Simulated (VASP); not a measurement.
**TlHg: single point with LDA**

TlHg:

```xyz
2
Lattice="3.7150 0.0000 0.0000 0.0000 3.7150 0.0000 0.0000 0.0000 3.7150" Properties=species:S:1:pos:R:3 pbc="T T T"
Tl    1.8575    1.8575    1.8575
Hg    0.0000    0.0000    0.0000
```

```json
{
 "Program": "VASP 6.6.1",
 "Task": "single point",
 "Functional": "LDA",
 "Potentials or basis": "VASP PAW LDA potentials, release 64 (Tl_d, Hg)",
 "Cutoff": "520 eV",
 "k mesh": "14 × 14 × 14",
 "Occupations": "gaussian, width 0.15 eV",
 "Spin": "no spin polarisation",
 "Dipole correction": "no",
 "Further INCAR settings": "ALGO = Normal; EDIFF = 1e-06; NBANDS = 20"
}
```

The pressure is -0.8 GPa and the band gap on the k mesh is none (metal or under the smearing width).

Levels at points of the mesh, in eV from the Fermi level:
```csv
k point,band 8,band 9,band 10,band 11,band 12,band 13,band 14,band 15,band 16,band 17
"(0.00, 0.00, 0.00)",-7.21,-6.71,-6.71,-6.71,0.66,2.28,2.28,2.28,8.12,8.12
"(0.50, 0.00, 0.00)",-7.22,-7.04,-7.04,-6.77,-5.46,5.54,5.73,6.02,6.02,6.90
"(0.50, 0.50, 0.00)",-6.79,-6.79,-6.52,-3.81,-2.70,-2.41,-2.41,6.63,8.10,8.44
"(0.50, 0.50, 0.50)",-7.42,-6.50,-6.50,-3.90,-1.58,1.66,1.66,1.66,1.99,1.99
```

Wall time 96 s on 1 thread of Intel(R) Xeon(R) Platinum 8375C CPU @ 2.90GHz (Ice Lake), on a shared host, peak memory 0.24 GiB.

The run has no spin-orbit coupling, so splittings on Hg, Tl are missing.
